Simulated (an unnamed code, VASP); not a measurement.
# Cross-check of CrSBr between VASP and the unnamed code

Aim: how closely do two programs agree when they are given the same cell, functional and k mesh?

Main program and level: unnamed code; plane waves, with VASP 6.6.1 beside it; single point at LDA, single point at PBEsol and single point at RPBE.

### Step 1. Set-up

The cell holds 6 atoms: 2 Br, 2 Cr and 2 S. Its edges and angles: a = 3.540 Å, b = 4.755 Å, c = 20.608 Å, α = 90.0°, β = 90.0°, γ = 90.0°. It derives from CrSBr. As first built, before any earlier steps moved the atoms: kind sheets cut from a layered crystal; sheets 1. Vacuum lies along c.

### Step 2. VASP: single point, LDA

A single point gives forces, pressure and levels at one fixed geometry, so differences don't come from the geometry; what else differs is listed under the comparison.

Lines of VASP's logs that name or quote its potential files are left out.

File INCAR:

```
SYSTEM = CrSBr
PREC = Normal
ENCUT = 350
EDIFF = 1E-06
NELM = 120
ISMEAR = 0
SIGMA = 0.05
LREAL = .FALSE.
ALGO = Normal
GGA = CA
NBANDS = 32
ISPIN = 2
MAGMOM = 0 0 3 3 0 0
LASPH = .TRUE.
LMAXMIX = 4
LORBIT = 11
LWAVE = .FALSE.
LCHARG = .FALSE.
NCORE = 4
IDIPOL = 3
LDIPOL = .TRUE.
DIPOL = 0.5 0.5 0.5
LVHAR = .TRUE.
LVACPOTAV = .TRUE.
```

File POSCAR:

```
CrSBr
1.0
    3.5404561400      0.0000000000      0.0000000000
    0.0000000000      4.7554718500      0.0000000000
    0.0000000000      0.0000000000     20.6079277397
Br Cr S
2 2 2
Direct
    0.5000000000      0.5000000000      0.6360623880
    0.0000000000      0.0000000000      0.3639376120
    0.0000000000      0.5000000000      0.5493903630
    0.5000000000      0.0000000000      0.4506096370
    0.0000000000      0.0000000000      0.5287155500
    0.5000000000      0.5000000000      0.4712844500
```

File KPOINTS:

```
Automatic mesh
0
Gamma
2 2 1
0 0 0
```

The projector-augmented-wave data sets are Br, Cr and S (PBE family, release 64).

On the command line:

```sh
> mpirun -np 4 vasp_std
```

Numbers of over 12 decimals in the logs are rounded to 6 here.

The program printed:

```text
[banner, memory and clock lines left out]
running    4 mpi-ranks, on    1 nodes
 distrk:  each k-point on    4 cores,    1 groups
 distr:  one band on    4 cores,    1 groups

 POSCAR found type information on POSCAR BrCrS
 POSCAR found :  3 types and       6 ions
|                                                                             |
|               ----> ADVICE to this user running VASP <----                  |
|                                                                             |
|     You enforced a specific xc type in the INCAR file but a different       |
|     [... a line on the potential file left out ...]
|     I HOPE YOU KNOW WHAT YOU ARE DOING!                                     |
|                                                                             |

 LDA part: xc-table for (Slater(with rela. corr.)+CA(PZ))
 , standard interpolation
 POSCAR, INCAR and KPOINTS ok, starting setup
 FFT: planning ... GRIDC
 FFT: planning ... GRID_SOFT
 FFT: planning ... GRID
 WAVECAR not read
 entering main loop
       N       E                     dE             d eps       ncg     rms          rms(c)
DAV:   1     0.294671451462E+03    0.29467E+03   -0.10362E+04   512   0.684E+02
DAV:   2     0.161524855023E+02   -0.27852E+03   -0.25961E+03   560   0.194E+02
DAV:   3    -0.389567575644E+02   -0.55109E+02   -0.53143E+02   744   0.928E+01
DAV:   4    -0.416453656984E+02   -0.26886E+01   -0.26779E+01   672   0.288E+01
DAV:   5    -0.417386718637E+02   -0.93306E-01   -0.93257E-01   768   0.473E+00    0.191E+01
DAV:   6    -0.409175270138E+02    0.82114E+00   -0.32533E+01   776   0.606E+01    0.234E+01
DAV:   7    -0.379352921274E+02    0.29822E+01   -0.14448E+01   760   0.648E+01    0.878E+00
DAV:   8    -0.379883694514E+02   -0.53077E-01   -0.21228E+00   680   0.683E+00    0.418E+00
DAV:   9    -0.377370283458E+02    0.25134E+00   -0.36287E-01   816   0.843E+00    0.128E+00
DAV:  10    -0.377374122324E+02   -0.38389E-03   -0.89298E-02   824   0.178E+00    0.763E-01
DAV:  11    -0.377368634288E+02    0.54880E-03   -0.45498E-03   784   0.410E-01    0.268E-01
DAV:  12    -0.377366909308E+02    0.17250E-03   -0.11625E-03   840   0.439E-01    0.142E-01
DAV:  13    -0.377369007175E+02   -0.20979E-03   -0.47275E-04   816   0.126E-01    0.605E-02
DAV:  14    -0.377371395750E+02   -0.23886E-03   -0.47644E-05   768   0.603E-02    0.411E-02
[...]
DAV:  20    -0.377380120371E+02   -0.82478E-05   -0.36078E-07   408   0.385E-03    0.170E-03
DAV:  21    -0.377380200204E+02   -0.79833E-05   -0.22392E-07   440   0.201E-03    0.984E-04
DAV:  22    -0.377380281435E+02   -0.81231E-05   -0.23916E-07   432   0.182E-03    0.725E-04
DAV:  23    -0.377380339123E+02   -0.57689E-05   -0.13536E-07   424   0.132E-03    0.641E-04
DAV:  24    -0.377380373820E+02   -0.34697E-05   -0.76629E-08   424   0.103E-03    0.350E-04
DAV:  25    -0.377380405255E+02   -0.31435E-05   -0.46773E-08   424   0.919E-04    0.210E-04
DAV:  26    -0.377380423885E+02   -0.18630E-05   -0.32327E-08   408   0.677E-04    0.164E-04
DAV:  27    -0.377380433609E+02   -0.97237E-06   -0.18013E-08   400   0.503E-04
|                                                                             |
|           W    W    AA    RRRRR   N    N  II  N    N   GGGG   !!!           |
|           W    W   A  A   R    R  NN   N  II  NN   N  G    G  !!!           |
|           W    W  A    A  R    R  N N  N  II  N N  N  G       !!!           |
|           W WW W  AAAAAA  RRRRR   N  N N  II  N  N N  G  GGG   !            |
|           WW  WW  A    A  R   R   N   NN  II  N   NN  G    G                |
|           W    W  A    A  R    R  N    N  II  N    N   GGGG   !!!           |
|                                                                             |
|     Did not find any points to average over, which means that no vacuum     |
|     field-free region was found. Please increase the size of  your cell     |
|     in the dimension of the dipole correction to obtain accurate            |
|     workfunction values.                                                    |
|                                                                             |

   1 F= -.37738043E+02 E0= -.37738020E+02  d E =-.466956E-04  mag=     6.0000
```

From OUTCAR (step 2):

```text
ion  position               nearest neighbor table
   1  0.500  0.500  0.636-   3 2.51   3 2.51
   2  0.000  0.000  0.364-   4 2.51   4 2.51
   3  0.000  0.500  0.549-   6 2.39   6 2.39   5 2.42   5 2.42   1 2.51   1 2.51
   4  0.500  0.000  0.451-   5 2.39   5 2.39   6 2.42   6 2.42   2 2.51   2 2.51
   5  0.000  0.000  0.529-   4 2.39   4 2.39   3 2.42   3 2.42
   6  0.500  0.500  0.471-   3 2.39   3 2.39   4 2.42   4 2.42

  LATTYP: Found a simple orthorhombic cell.
 ALAT       =     3.5404561400
 B/A-ratio  =     1.3431805570
 C/A-ratio  =     5.8206984990

 Subroutine GETGRP returns: Found  8 space group operations
 (whereof  4 operations were pure point group operations)

The static configuration has the point symmetry C_2v.
 The point group associated with its full space group is D_2h.

 Found      4 irreducible k-points:

   k-points           NKPTS =      4   k-points in BZ     NKDIM =      4   number of bands    NBANDS=     32

   dimension x,y,z NGX =    16 NGY =   24 NGZ =   96
   dimension x,y,z NGXF=    32 NGYF=   48 NGZF=  192

   ENCUT  =  350.0 eV  25.72 Ry    5.07 a.u.   5.40  7.25 31.44*2*pi/ulx,y,z

   NELECT =      38.0000    total number of electrons

 k-points in reciprocal lattice and weights: Automatic mesh
   0.00000000  0.00000000  0.00000000       0.250
   0.50000000  0.00000000  0.00000000       0.250
   0.00000000  0.50000000  0.00000000       0.250
   0.50000000  0.50000000  0.00000000       0.250

 dipolmoment           0.000000      0.000000      0.000000 electrons x Angstroem

 average (electrostatic) potential at core
       1 -67.8025       2 -67.8025       3 -50.8027       4 -50.8027       5 -93.8559
       6 -93.8559

 E-fermi :  -2.4957

 spin component 1
 k-point     1 :       0.0000    0.0000    0.0000
  band No.  band energies     occupation
    ...
     18      -3.6034      1.00000
     19      -3.5598      1.00000
     20      -3.4008      1.00000
     21      -2.9241      1.00000
     22      -2.6079      0.99925
     23      -2.3820      0.00065
     24      -2.1668      0.00000
     25      -0.8656      0.00000
     26      -0.8101      0.00000
     27       1.9462      0.00000
    ...

 k-point     2 :       0.5000    0.0000    0.0000
  band No.  band energies     occupation
    ...
     18      -3.5803      1.00000
     19      -3.3568      1.00000
     20      -3.3568      1.00000
     21      -3.0318      1.00000
     22      -3.0318      1.00000
     23      -2.3583      0.00005
     24      -2.3583      0.00005
     25      -0.9519      0.00000
     26      -0.9519      0.00000
     27       2.6523      0.00000
    ...

 k-point     3 :       0.0000    0.5000    0.0000
  band No.  band energies     occupation
    ...
     18      -3.7748      1.00000
     19      -3.1111      1.00000
     20      -3.1111      1.00000
     21      -3.0461      1.00000
     22      -3.0461      1.00000
     23      -0.6201      0.00000
     24      -0.6201      0.00000
     25      -0.4051      0.00000
     26      -0.4051      0.00000
     27       2.8118      0.00000
    ...

 k-point     4 :       0.5000    0.5000    0.0000
  band No.  band energies     occupation
    ...
     18      -3.6104      1.00000
     19      -3.3329      1.00000
     20      -3.3329      1.00000
     21      -3.0555      1.00000
     22      -3.0555      1.00000
     23      -0.8262      0.00000
     24      -0.8262      0.00000
     25      -0.3955      0.00000
     26      -0.3955      0.00000
     27       3.2957      0.00000
    ...

 spin component 2
 k-point     1 :       0.0000    0.0000    0.0000
  band No.  band energies     occupation
    ...
     12      -4.9249      1.00000
     13      -4.6151      1.00000
     14      -4.1930      1.00000
     15      -3.3179      1.00000
     16      -3.2802      1.00000
     17      -1.7993      0.00000
     18      -1.7493      0.00000
     19      -1.6614      0.00000
     20      -0.9495      0.00000
     21      -0.8206      0.00000
    ...

 k-point     2 :       0.5000    0.0000    0.0000
  band No.  band energies     occupation
    ...
     12      -5.4420      1.00000
     13      -4.7115      1.00000
     14      -4.7115      1.00000
     15      -4.4246      1.00000
     16      -4.4246      1.00000
     17      -1.4931      0.00000
     18      -1.4931      0.00000
     19      -0.9938      0.00000
     20      -0.9938      0.00000
     21      -0.9574      0.00000
    ...

  Total       -1.5212043     -4.1526795     -5.0171080      0.0000000      0.0000000      0.0000000
  in kB       -7.0244281    -19.1757271    -23.1673777      0.0000000      0.0000000      0.0000000
  external PRESSURE =     -16.4558443 kB  Pullay stress =       0.0000000 kB

  energy-cutoff  :      350.00
  volume of cell :      346.97
      direct lattice vectors                 reciprocal lattice vectors
     3.540456140  0.000000000  0.000000000     0.282449481  0.000000000  0.000000000
     0.000000000  4.755471850  0.000000000     0.000000000  0.210284075  0.000000000
     0.000000000  0.000000000 20.607927740     0.000000000  0.000000000  0.048525015

 POSITION                                       TOTAL-FORCE (eV/Angst)
 -----------------------------------------------------------------------------------
      1.77023      2.37774     13.10793         0.000000      0.000000     -0.785353
      0.00000      0.00000      7.50000         0.000000      0.000000      0.785353
      0.00000      2.37774     11.32180         0.000000      0.000000      0.124751
      1.77023      0.00000      9.28613         0.000000      0.000000     -0.124751
      0.00000      0.00000     10.89573         0.000000      0.000000     -0.657088
      1.77023      2.37774      9.71220         0.000000      0.000000      0.657088
 -----------------------------------------------------------------------------------
    total drift:                                0.000000     -0.000000      0.000000

  FREE ENERGIE OF THE ION-ELECTRON SYSTEM (eV)
  ---------------------------------------------------
  free  energy   TOTEN  =       -37.7380433609 eV

  energy  without entropy=      -37.7379966653  energy(sigma->0) =      -37.73802001

 vacuum level on the upper side and lower side of the slab         3.318         3.318

 total charge
# of ion       s       p       d       tot
------------------------------------------
    1        1.602   3.213   0.020   4.834
    2        1.602   3.213   0.020   4.834
    3        0.352   0.521   4.248   5.122
    4        0.352   0.521   4.248   5.122
    5        1.316   2.375   0.000   3.691
    6        1.316   2.375   0.000   3.691
--------------------------------------------------
tot          6.539  12.219   8.536  27.293

 magnetization (x)
# of ion       s       p       d       tot
------------------------------------------
    1        0.001  -0.012   0.007  -0.004
    2        0.001  -0.012   0.007  -0.004
    3        0.038   0.045   2.844   2.927
    4        0.038   0.045   2.844   2.927
    5       -0.008  -0.088   0.000  -0.096
    6       -0.008  -0.088   0.000  -0.096
--------------------------------------------------
tot          0.061  -0.110   5.703   5.653

[... 2 further parts left out ...]
```

The magnetic state follows from one typed start and may not be the lowest. The PAW data sets were made with PBE, though LDA sets exist; this is a small mismatch. The data set Cr keeps the semicore shell frozen, which is cheaper and a little less accurate.

[end of part 1 of 3]

[Lines on the potential files, build, host, timing and source positions are cut from VASP's logs without a mark.]

[Logs are printed without paths, hosts, clocks, repeated set-up lines and the standing remarks that a program may print on its own settings, such as how far it seeks lower states.]

[Hosts, paths, dates, database ids (printed as entryN), source tags and the programs' standing remarks are cut or masked in the printed files.]
